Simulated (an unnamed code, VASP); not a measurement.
## BaCdTeSe in two plane-wave programs

Aim: how closely do two programs agree when they are given the same cell, functional and k mesh? The cell is invented: As first built, before any earlier steps moved the atoms: it takes the ZnCdTeSe structure with some of its atoms replaced by other elements, volume scaled by an estimate. It may not be a known or stable phase. The cell comes out of the VASP series on this material, whose earlier steps may have relaxed, scaled or displaced it; both programs get it as it stands.

Main program and level: unnamed code; plane waves, with VASP 6.6.1 beside it; single point at PBE and band structure at PBE.

## Step 1: The starting structure

The structure is triclinic, space group P1 (No. 1). Conventional cell: a = 4.915 Å, b = 4.915 Å, c = 8.679 Å, α = 89.85°, β = 73.82°, γ = 60.00°. Nearest to Ba lie 3 Se at 3.08 Å and 1 Te at 3.47 Å. Te has 3 Cd at 2.96 Å and 1 Ba at 3.47 Å nearest. Nearest to Cd lie 1 Se at 2.69 Å and 3 Te at 2.96 Å. Se has 1 Cd at 2.69 Å and 3 Ba at 3.08 Å nearest. As first built, before any earlier steps moved the atoms: sites of the ZnCdTeSe structure (space group 160) filled with other elements, volume scaled by an estimate. Farther neighbours and most contacts between anions are not listed.

## Step 2: VASP: single point, PBE

With cell and atoms fixed, the geometry can't cause a difference; cores, projectors, grids and the points listed under the comparison can.

Lines of VASP's logs that name or quote its potential files are left out.

File INCAR:

```
SYSTEM = BaCdTeSe
PREC = Accurate
ENCUT = 400
EDIFF = 1E-06
NELM = 100
ISMEAR = 0
SIGMA = 0.05
LREAL = .FALSE.
ALGO = Normal
GGA = PE
NBANDS = 23
LORBIT = 11
LWAVE = .FALSE.
LCHARG = .TRUE.
ISIF = 2
LELF = .TRUE.
LVHAR = .TRUE.
```

File POSCAR:

```
BaCdTeSe
1.0
    2.4881946487      1.4140746623      8.2306195998
   -2.4269177848      1.4138177808      8.2115205448
    0.0304224593     -2.8423580075      8.2235308711
Ba Te Cd Se
1 1 1 1
Direct
    0.6314256174      0.6264675803      0.6297972312
    0.4842020786      0.4941031201      0.4873692381
    0.1172088229      0.1246129398      0.1195292332
    0.0121644811      0.0105473599      0.0117112975
```

File KPOINTS:

```
Automatic mesh
0
Gamma
6 6 6
0 0 0
```

Potentials, in the order of the species: Ba_sv, Te, Cd and Se (PBE family, release 64).

Run with:

```bash
> mpirun -np 2 vasp_std
```

Numbers of over 12 decimals in the logs are rounded to 6 here.

Output:

```text
[banner, memory and clock lines left out]
running    2 mpi-ranks, on    1 nodes
 distrk:  each k-point on    2 cores,    1 groups
 distr:  one band on    1 cores,    2 groups

 POSCAR found type information on POSCAR BaTeCdSe
 POSCAR found :  4 types and       4 ions
 LDA part: xc-table for (Slater+PW92), standard interpolation
|                                                                             |
|           W    W    AA    RRRRR   N    N  II  N    N   GGGG   !!!           |
|           W    W   A  A   R    R  NN   N  II  NN   N  G    G  !!!           |
|           W    W  A    A  R    R  N N  N  II  N N  N  G       !!!           |
|           W WW W  AAAAAA  RRRRR   N  N N  II  N  N N  G  GGG   !            |
|           WW  WW  A    A  R   R   N   NN  II  N   NN  G    G                |
|           W    W  A    A  R    R  N    N  II  N    N   GGGG   !!!           |
|                                                                             |
|     The number of bands has been changed from the values supplied in        |
|     The orbitals not found in the WAVECAR file will be initialized with     |
|     random numbers, which is usually adequate. For correlated               |
|     calculations, however, you should redo the groundstate calculation.     |
|     I found NBANDS = 23. Now, NBANDS = 24.                                  |
|                                                                             |

 POSCAR, INCAR and KPOINTS ok, starting setup
 FFT: planning ... GRIDC
 FFT: planning ... GRID_SOFT
 FFT: planning ... GRID
 WAVECAR not read
 entering main loop
       N       E                     dE             d eps       ncg     rms          rms(c)
DAV:   1     0.189353963917E+03    0.18935E+03   -0.12260E+04  5376   0.961E+02
DAV:   2    -0.118754906580E+01   -0.19054E+03   -0.18286E+03  6864   0.235E+02
DAV:   3    -0.143503607897E+02   -0.13163E+02   -0.13104E+02  7936   0.634E+01
DAV:   4    -0.146546590333E+02   -0.30430E+00   -0.30410E+00  8024   0.746E+00
DAV:   5    -0.146576510278E+02   -0.29920E-02   -0.29919E-02  7344   0.694E-01    0.612E+00
DAV:   6    -0.136456028743E+02    0.10120E+01   -0.17681E+00  6856   0.924E+00    0.467E+00
DAV:   7    -0.135377824453E+02    0.10782E+00   -0.10131E+00  7064   0.444E+00    0.225E+00
DAV:   8    -0.135414035207E+02   -0.36211E-02   -0.11671E-01  7072   0.238E+00    0.577E-01
DAV:   9    -0.135444987505E+02   -0.30952E-02   -0.16116E-02  7040   0.104E+00    0.185E-01
DAV:  10    -0.135473887917E+02   -0.28900E-02   -0.57930E-03  6304   0.412E-01    0.155E-01
DAV:  11    -0.135485822966E+02   -0.11935E-02   -0.13626E-03  6384   0.169E-01    0.494E-02
DAV:  12    -0.135487899131E+02   -0.20762E-03   -0.26234E-04  6768   0.752E-02    0.226E-02
DAV:  13    -0.135488378981E+02   -0.47985E-04   -0.58887E-05  6296   0.322E-02    0.723E-03
DAV:  14    -0.135488440297E+02   -0.61316E-05   -0.56988E-06  5728   0.107E-02    0.359E-03
DAV:  15    -0.135488463930E+02   -0.23633E-05   -0.35580E-06  5104   0.753E-03    0.175E-03
DAV:  16    -0.135488466464E+02   -0.25345E-06   -0.27870E-07  4984   0.261E-03
   1 F= -.13548847E+02 E0= -.13548847E+02  d E =-.106685E-19
```

Parts of OUTCAR (step 2):

```text
ion  position               nearest neighbor table
   1  0.631  0.626  0.630-   4 3.08   4 3.08   4 3.08   2 3.47
   2  0.484  0.494  0.487-   3 2.96   3 2.96   3 2.96   1 3.47
   3  0.117  0.125  0.120-   4 2.69   2 2.96   2 2.96   2 2.96
   4  0.012  0.011  0.012-   3 2.69   1 3.08   1 3.08   1 3.08

  LATTYP: Found a triclinic cell.
 ALAT       =     4.9146411531
 B/A-ratio  =     1.0000872663
 C/A-ratio  =     1.7658639136
 COS(alpha) =     0.0026073412
 COS(beta)  =     0.2785931925
 COS(gamma) =     0.4999401920

 Subroutine GETGRP returns: Found  1 space group operations
 (whereof  1 operations were pure point group operations)

The static configuration has the point symmetry C_1 .

 Found    112 irreducible k-points:

   k-points           NKPTS =    112   k-points in BZ     NKDIM =    112   number of bands    NBANDS=     24

   dimension x,y,z NGX =    60 NGY =   60 NGZ =   60
   dimension x,y,z NGXF=   120 NGYF=  120 NGZF=  120

   ENCUT  =  400.0 eV  29.40 Ry    5.42 a.u.  14.21 14.15 14.19*2*pi/ulx,y,z

   NELECT =      34.0000    total number of electrons

 k-points in reciprocal lattice and weights: Automatic mesh
   0.00000000  0.00000000  0.00000000       0.005
   0.16666667 -0.00000000 -0.00000000       0.009
   0.33333333 -0.00000000 -0.00000000       0.009
   0.50000000  0.00000000 -0.00000000       0.005
  -0.00000000  0.16666667  0.00000000       0.009
   0.16666667  0.16666667  0.00000000       0.009
   0.33333333  0.16666667  0.00000000       0.009
   0.50000000  0.16666667  0.00000000       0.009
  -0.33333333  0.16666667  0.00000000       0.009
[...]
0.33333333  0.50000000  0.50000000       0.009
   0.50000000  0.50000000  0.50000000       0.005

 average (electrostatic) potential at core
       1 -38.5147       2 -92.4179       3 -40.3121       4 -55.8813

 E-fermi :   0.8087

 k-point     1 :       0.0000    0.0000    0.0000
  band No.  band energies     occupation
    ...
     13      -0.4700      2.00000
     14      -0.4685      2.00000
     15       0.1164      2.00000
     16       0.4440      2.00000
     17       0.4448      2.00000
     18       1.5238      0.00000
     19       3.8830      0.00000
     20       4.5854      0.00000
     21       4.5941      0.00000
     22       5.5835      0.00000
    ...

 k-point     2 :       0.1667   -0.0000   -0.0000
  band No.  band energies     occupation
    ...
     13      -0.6392      2.00000
     14      -0.4310      2.00000
     15      -0.4235      2.00000
     16       0.1224      2.00000
     17       0.2896      2.00000
     18       2.5657      0.00000
     19       4.1811      0.00000
     20       4.3754      0.00000
     21       4.7497      0.00000
     22       5.0812      0.00000
    ...

 k-point     3 :       0.3333   -0.0000   -0.0000
  band No.  band energies     occupation
    ...
     13      -1.0455      2.00000
     14      -0.5261      2.00000
     15      -0.4785      2.00000
     16       0.0703      2.00000
     17       0.1606      2.00000
     18       3.1983      0.00000
     19       3.9126      0.00000
     20       4.4345      0.00000
     21       5.0082      0.00000
     22       5.1157      0.00000
    ...

  Total       -0.0030519     -0.0057978      0.0223921     -0.0043310     -0.0038249      0.0092090
  in kB       -0.0284282     -0.0540064      0.2085803     -0.0403432     -0.0356291      0.0857815
  external PRESSURE =       0.0420486 kB  Pullay stress =       0.0000000 kB

  energy-cutoff  :      400.00
  volume of cell :      172.00
      direct lattice vectors                 reciprocal lattice vectors
     2.488194649  1.414074662  8.230619600     0.203293136  0.117485533  0.039855297
    -2.426917785  1.413817781  8.211520545    -0.203621034  0.117507055  0.041368091
     0.030422459 -2.842358008  8.223530871    -0.000144727 -0.234922244  0.040404941

 POSITION                                       TOTAL-FORCE (eV/Angst)
 -----------------------------------------------------------------------------------
      0.06988     -0.01152     15.52043         0.001637     -0.000046      0.006994
      0.02047     -0.00201     12.05052        -0.001712     -0.000229      0.001224
     -0.00715      0.00218      2.97092        -0.000817      0.000462     -0.002505
      0.00503     -0.00117      0.28304         0.000892     -0.000188     -0.005712
 -----------------------------------------------------------------------------------
    total drift:                                0.000034      0.000220      0.000815

  FREE ENERGIE OF THE ION-ELECTRON SYSTEM (eV)
  ---------------------------------------------------
  free  energy   TOTEN  =       -13.5488466464 eV

  energy  without entropy=      -13.5488466464  energy(sigma->0) =      -13.54884665

 total charge
# of ion       s       p       d       tot
------------------------------------------
    1        2.020   5.597   0.321   7.939
    2        1.352   2.025   0.010   3.387
    3        0.442   0.245   9.538  10.226
    4        1.441   2.451   0.007   3.899
--------------------------------------------------
tot          5.255  10.319   9.877  25.451

[... 3 further parts left out ...]
```

The gap is read on the k-mesh alone, so it is an upper bound where the band edges lie off the mesh. Harder data sets than Ba_sv exist (the GW ones), and pressures, volumes and forces can shift noticeably with them.

## Step 3: unnamed code: single point, PBE

The unnamed code runs on its default PAW (the set named soft_2) files.

The same cell, functional, mesh and smearing now go to the unnamed code, which takes its cutoff from its data sets.

File input.yaml:

```yaml
crystal:
  lattice:
    - [2.4881946487, 1.4140746623, 8.2306195998]
    - [-2.4269177848, 1.4138177808, 8.2115205448]
    - [0.0304224593, -2.8423580075, 8.2235308711]
  atoms:
    - { symbol: Ba, position: [0.6314256174, 0.6264675803, 0.6297972312] }
    - { symbol: Te, position: [0.4842020786, 0.4941031201, 0.4873692381] }
    - { symbol: Cd, position: [0.1172088229, 0.1246129398, 0.1195292332] }
    - { symbol: Se, position: [0.0121644811, 0.0105473599, 0.0117112975] }
hamiltonian:
  xc: pbe
  pseudopotentials: { kind: paw }
kpoints:
  mp_grid: { grid: [6, 6, 6] }
scf:
  occupations: { method: gaussian, width: 0.05 }
  n_extra_bands: 5
output:
  forces: true
  stress: true
  eigenvalues: true
  write_density: true
  write_potential: true
  elf: true
  volumetric_format: npy
```

Run with:

```bash
> dft run input.yaml --threads 2 --pin off --max-ram 4608MiB --backend cpu --events-out ev --progress --plain --runs-dir out
```

Output:

```text
basis.fft_grid_basis auto: the FFT boxes are laid along the combinations [[1, -1, 0], [0, 1, 0], [0, -1, 1]] of the cell's own vectors, 4.915, 8.679 and 4.915 Å long. The dense box has 36×60×36 points. Along the cell's own vectors, as sized, it would have 60×60×60, 2.78 times as many. basis.fft_grid_basis: typed keeps the cell's own vectors: state it where this run's energies or levels are differenced outside the eng [...]
scf.n_extra_bands = 5 over 31 filled bands (N_el = 62.0): the run solves 36 bands
Engine: dft, aarch64-unknown-linux-gnu
Pseudopotentials: kind: paw
Pseudopotential: Ba, paw, valence charge 10, recommended cutoff 420 eV (normal), Ba.paw
Pseudopotential: Te, paw, valence charge 16, recommended cutoff 420 eV (normal), Te.paw
Pseudopotential: Cd, paw, valence charge 20, recommended cutoff 420 eV (normal), Cd.paw
Pseudopotential: Se, paw, valence charge 16, recommended cutoff 420 eV (normal), Se.paw
Functional definition: PBE
  parameter kappa = 0.804
  parameter beta = 0.066725
  exchange = pbe_x(kappa = kappa, mu = beta*pi^2/3)
  correlation = pbe_c(beta = beta)
Crystal: 4 atoms, lattice volume = 172.001 Å³
Basis set: ecut = 420 eV, 3377 PW (Γ), FFT grids on a1−a2, a2, −a2+a3, exchange–correlation on 72×120×72 points (8 copies of the dense FFT grid, shifted against one another)
Bands: 36, of which v1, the nominal top of the filled ones, is band 31 counted from 1 (30 counted from 0)
Symmetry: 1 space group operations
Space group: P1 (ITA 1), of the structure as read, at distance tolerance 5.6e-5 Å
k-points: 112 of 216 (time reversal used)
Non-local potential: Ba, projectors of the file, l = 0: 3, l = 1: 2, l = 2: 2, l = 3: 2
Non-local potential: Te, projectors of the file, l = 0: 2, l = 1: 2, l = 2: 2, l = 3: 2
Non-local potential: Cd, projectors of the file, l = 0: 3, l = 1: 2, l = 2: 2, l = 3: 1
Non-local potential: Se, projectors of the file, l = 0: 2, l = 1: 2, l = 2: 3, l = 3: 1
PAW form: soft (Blöchl's): semilocal exchange-correlation on the pseudo side does not see the compensation charge
PAW one-centre angular grid: Ba, 194 points (default); XC on 64 Gauss nodes
PAW one-centre angular grid: Te, 590 points (default); XC on 64 Gauss nodes
PAW one-centre angular grid: Cd, 590 points (default); XC on 64 Gauss nodes
PAW one-centre angular grid: Se, 590 points (default); XC on 64 Gauss nodes
Initial density: superposition of atomic densities (neutral atoms: chi_scale 0, normalization atom), corrected by the library's trained network
Initial wavefunctions: pseudopotential atomic-orbital guess
Functional: x = pbe(κ = 0.804, μ = 0.219515), c = pbe(β = 0.066725)
SCF iter   1: F=—  HF=-26657.374885 eV  |F-HF|=—  |Δ(HF+E_count)|=         —  Δρ=1.72e-3  dr2=2.58e-2  ethr=1.77e-3  ⟨swp⟩=8.0  Hψ=17999  notcnv=0
preconditioner: auto → Resta (q_TF=auto, 2.302 Å⁻¹)  ε∞=3.5  [insulator: Δε(μ)=0.959 eV  Ē_g=10.102 eV  σ=0.050 eV  W_gap=1.00  n_scr=30 (ndim 8)  ℏωp=16.0 eV  f_vac=0.230  D(μ)=0.00/eV (n_scr^D=0)  ε∞_Penn≈3.5]
SCF iter   2: F=—  HF=-26657.369874 eV  |F-HF|=—  |Δ(HF+E_count)|=   5.01e-3  Δρ=8.55e-4  dr2=6.42e-3  ethr=4.16e-5  ⟨swp⟩=2.0  Hψ=8825  notcnv=0  defer=108
SCF iter   3: F=—  HF=-26657.368722 eV  |F-HF|=—  |Δ(HF+E_count)|=   1.15e-3  Δρ=3.40e-4  dr2=9.31e-4  ethr=1.04e-5  ⟨swp⟩=2.0  Hψ=4925  notcnv=0  defer=108
SCF iter   4: F=—  HF=-26657.368716 eV  |F-HF|=—  |Δ(HF+E_count)|=   5.97e-6  Δρ=1.78e-4  dr2=1.35e-4  ethr=1.50e-6  ⟨swp⟩=2.0  Hψ=6968  notcnv=0  defer=108
SCF iter   5: F=—  HF=-26657.368778 eV  |F-HF|=—  |Δ(HF+E_count)|=   6.25e-5  Δρ=6.37e-5  dr2=1.44e-5  ethr=2.17e-7  ⟨swp⟩=2.0  Hψ=7364  notcnv=0  defer=108
SCF iter   6: F=—  HF=-26657.368765 eV  |F-HF|=—  |Δ(HF+E_count)|=   1.30e-5  Δρ=2.76e-5  dr2=2.51e-6  ethr=2.32e-8  ⟨swp⟩=2.0  Hψ=7046  notcnv=0  defer=111
SCF iter   7: F=—  HF=-26657.368770 eV  |F-HF|=—  |Δ(HF+E_count)|=   4.22e-6  Δρ=1.37e-5  dr2=3.73e-7  ethr=4.05e-9  ⟨swp⟩=2.0  Hψ=7211  notcnv=0  defer=112
SCF iter   8: F=-26657.368770 eV  HF=-26657.368770 eV  |F-HF|=3.22e-8  |Δ(HF+E_count)|=   6.04e-7  Δρ=5.53e-6  dr2=5.30e-8  ethr=1.61e-10  ⟨swp⟩=16.1  Hψ=36528  notcnv=0
SCF 1 converged in 8 iterations: F = -26657.368770 eV  dr2 = 5.30e-8
  Residual-converged pass: ⟨swp⟩=1.0  Hψ=4484  notcnv=0  max |occ|·‖R‖ = 7.0e-9 eV (tolerance 1.0e-8 eV)  dr2=5.30e-8  dr2_onsite=6.42e-9  max |Δocc| = 2.7e-56
  greatest PAW one-centre occupation: 1.000 electrons in one spin orbital (limit 2), on the Cd atom at site 2 (counted from 0), in its partial waves of l = 0
SCF converged after 8 iterations
Free energy (F): -26657.368770 eV
Harris-Foulkes:  -26657.368770 eV  (|F-HF|=3.22e-8)
Internal energy: -26657.368770 eV  (E = F + TS)
E sigma→0 (E₀):  -26657.368770 eV
Fermi energy:    5.233726 eV
--- Per-component energies (eV) ---
  E_band       = -1350.161025
  E_kinetic    = 972.284906
  E_local      = -10130.905117  (includes V_loc(G=0)·N_el)
  E_nonlocal   = -815.833247
  E_hartree    = 4960.618364
  E_xc         = -573.292574
  E_vxc        = -559.373219  (∫ρ·V_xc dr)
  E_paw        = -15883.132169  (= ΣΔE_a)
  E_vpaw       = -737.552356  (= ΣTr[D̂ρ^β])
  E_aug_tail   = -0.000774  (compensation charges beyond the density's cutoff)
  E_ewald      = -5187.108159
  E_smearing   = -0.000000  (= −TS)
  E_closure    = 0.000000  (closes the sum)
  Σ components = -26657.368770   (vs F -26657.368770, Δ=0.00e0)
--- Forces (eV/Å), atoms counted from 1 ---
  atom   1  Ba     0.00108358     0.00008641     0.06046458
  atom   2  Te    -0.00146536    -0.00033377     0.01692453
  atom   3  Cd    -0.00067030     0.00041322    -0.02078824
  atom   4  Se     0.00104594    -0.00016486    -0.05644085
  max |Σ_I F_I| component: 1.60e-4 eV/Å
--- Stress (GPa, compression-positive) ---
       -0.145421      -0.004003       0.007707
       -0.004003      -0.147816      -0.003414
        0.007707      -0.003414      -0.090786
  P = ⅓ Tr σ = -0.1280 GPa (-1.280 kbar)
--- Band table (eV; the first three rows and the last of 112) ---
  k-point 0: bands = [... 27 lower, 3.7470, 4.3351, 4.6617, 4.6624, 5.7474, 8.0753, 8.8219, 8.8300, ... 1 higher]
  k-point 1: bands = [... 27 lower, 3.7838, 3.7981, 4.3400, 4.5071, 6.7830, 8.3962, 8.5706, 8.9862, ... 1 higher]
  k-point 2: bands = [... 27 lower, 3.6918, 3.7392, 4.2874, 4.3753, 7.4215, 8.1393, 8.6328, 9.1923, ... 1 higher]
  k-point 111: bands = [... 27 lower, 3.7089, 4.1107, 4.7150, 4.7197, 6.2313, 8.0389, 9.0493, 9.0498, ... 1 higher]
```

Wall time 38 s (2 threads of Arm Neoverse V2, shared host); peak memory 0.78 GiB.

The run ends at a pressure of -0.13 GPa, with forces up to 0.060 eV/Å.

## Step 4: Comparison

Known differences besides the PAW data sets themselves: the data sets hold 62 valence electrons in the unnamed code (default PAW (the set named soft_2) files) and 34 in VASP; the cutoff is 420 eV in the unnamed code and 400 eV in VASP; VASP leaves aspherical gradient terms in its spheres out (LASPH is not set), the unnamed code keeps them. Total energies have different zeros and are not compared.

Both answers:

```
              quantity  unnamed  VASP  difference
        pressure (GPa)   -0.13   0.00       -0.13
gap on the k mesh (eV)   1.028  1.021      +0.007
```

At this near-relaxed geometry the largest component of a force difference is 53 meV/Å.

## Step 5: What moves the difference

The difference is large enough to ask for its cause, so further runs change the set-up of one program at a time, as the table lists.

```
                                    run  r.m.s. force difference (meV/Å)
                               as above                               22
The unnamed code's larger PAW set (cutoff 620 eV)                               23
```

The further unnamed-code run took 78 s on 2 threads of Arm Neoverse V2, shared host.

[end of part 1 of 2]

[Lines on the potential files, build, host, timing and source positions are cut from VASP's logs without a mark.]

[Logs are printed without paths, hosts, clocks, repeated set-up lines and the standing remarks that a program may print on its own settings, such as how far it seeks lower states.]

[Hosts, paths, dates, database ids (printed as entryN), source tags and the programs' standing remarks are cut or masked in the printed files.]
